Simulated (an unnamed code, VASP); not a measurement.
## Two plane-wave programs on LiY3

File INCAR:

```
PREC = Accurate ; ENCUT = 600
EDIFF = 1E-6 ; ISMEAR = -1
SIGMA = 0.05 ; LREAL = False
LASPH = True ; NELM = 100
ALGO = Normal ; ISIF = 3
LWAVE = False ; LCHARG = False
GGA = CA ; IBRION = 2
NSW = 40 ; EDIFFG = -0.01
```

Contents of KPOINTS:

```
Automatic mesh
0
Gamma
  6 6 6
```

File POSCAR:

```
LiY3
1.0
   -2.3671900000      2.3671900000      5.3266430000
    2.3671900000     -2.3671900000      5.3266430000
    2.3671900000      2.3671900000     -5.3266430000
Y Li
3 1
Direct
    0.5000000000      0.5000000000      0.0000000000
    0.2500000000      0.7500000000      0.5000000000
    0.7500000000      0.2500000000      0.5000000000
    0.0000000000      0.0000000000      0.0000000000
```

The input input.yaml:

```yaml
crystal:
  lattice:
    - [-2.36719, 2.36719, 5.326643]
    - [2.36719, -2.36719, 5.326643]
    - [2.36719, 2.36719, -5.326643]
  atoms:
    - { symbol: "Y", position: [0.5, 0.5, 0.0] }
    - { symbol: "Y", position: [0.25, 0.75, 0.5] }
    - { symbol: "Y", position: [0.75, 0.25, 0.5] }
    - { symbol: Li, position: [0.0, 0.0, 0.0] }
hamiltonian:
  xc: lda
  pseudopotentials: { kind: paw }
kpoints:
  mp_grid: { grid: [6, 6, 6] }
scf:
  occupations: { method: fermi_dirac, width: 0.05 }
output:
  forces: true
  stress: true
  eigenvalues: true
  write_density: true
  write_potential: true
  elf: true
  volumetric_format: npy
relax:
  f_tol: 0.01
  max_steps: 40
  cell: { stress_tol: 0.05 }
```

The cell comes from a database or a generator and needn't be the stable form of this composition.

Alike in both runs: task relaxation of cell and atoms; functional LDA; k mesh 6 × 6 × 6; occupations fermi-dirac, width 0.05 eV; no spin polarisation.

|  | VASP | unnamed code |
| --- | --- | --- |
| version | VASP 6.6.1 | unnamed code |
| potentials or method | VASP PAW LDA potentials, release 64 (Y_sv, Li_sv) | unnamed-code PAW |
| plane-wave cutoff (eV) | 600 | 420 |
| valence electrons in the cell | 36 | 36 |

```csv
,VASP,unnamed code,unnamed code less VASP
"gap on the k mesh at the Fermi level, each at its own relaxed structure (eV)",none,none,-
relaxed volume (Å³/atom),26.85,26.96,+0.108
relaxed cell length with the largest relative difference (Å),5.942,5.970,+0.0277
energy change over the relaxation (meV/atom),-33,-31,+2.5
```

A gap of «none» marks a metal or a gap that the smearing closes.

Caveats: the cutoff is under 1.25 times the usual one of these potentials, so pressure, stress and relaxed cells hold a basis-set (Pulay) error (VASP); the plane-wave basis is chosen anew once the cell has moved, so the energies of steps on either side of that aren't comparable (unnamed code); the PAW data sets come from PBE, with cores solved anew for the run's functional, which leaves a small shift of forces and pressure (unnamed code).

How long it took:

- unnamed code: 14 s of wall time on 2 threads of an Arm Neoverse V1, started by `dft run input.yaml --threads 2 --pin off --max-ram 5632MiB --backend cpu --events-out ev --progress --plain --runs-dir out`.

Each run was timed once on a host shared with other jobs, which can slow it. The unnamed code's time covers its whole relaxation, of 6 steps. The unnamed code was a development build. These times show the scale of the cost.
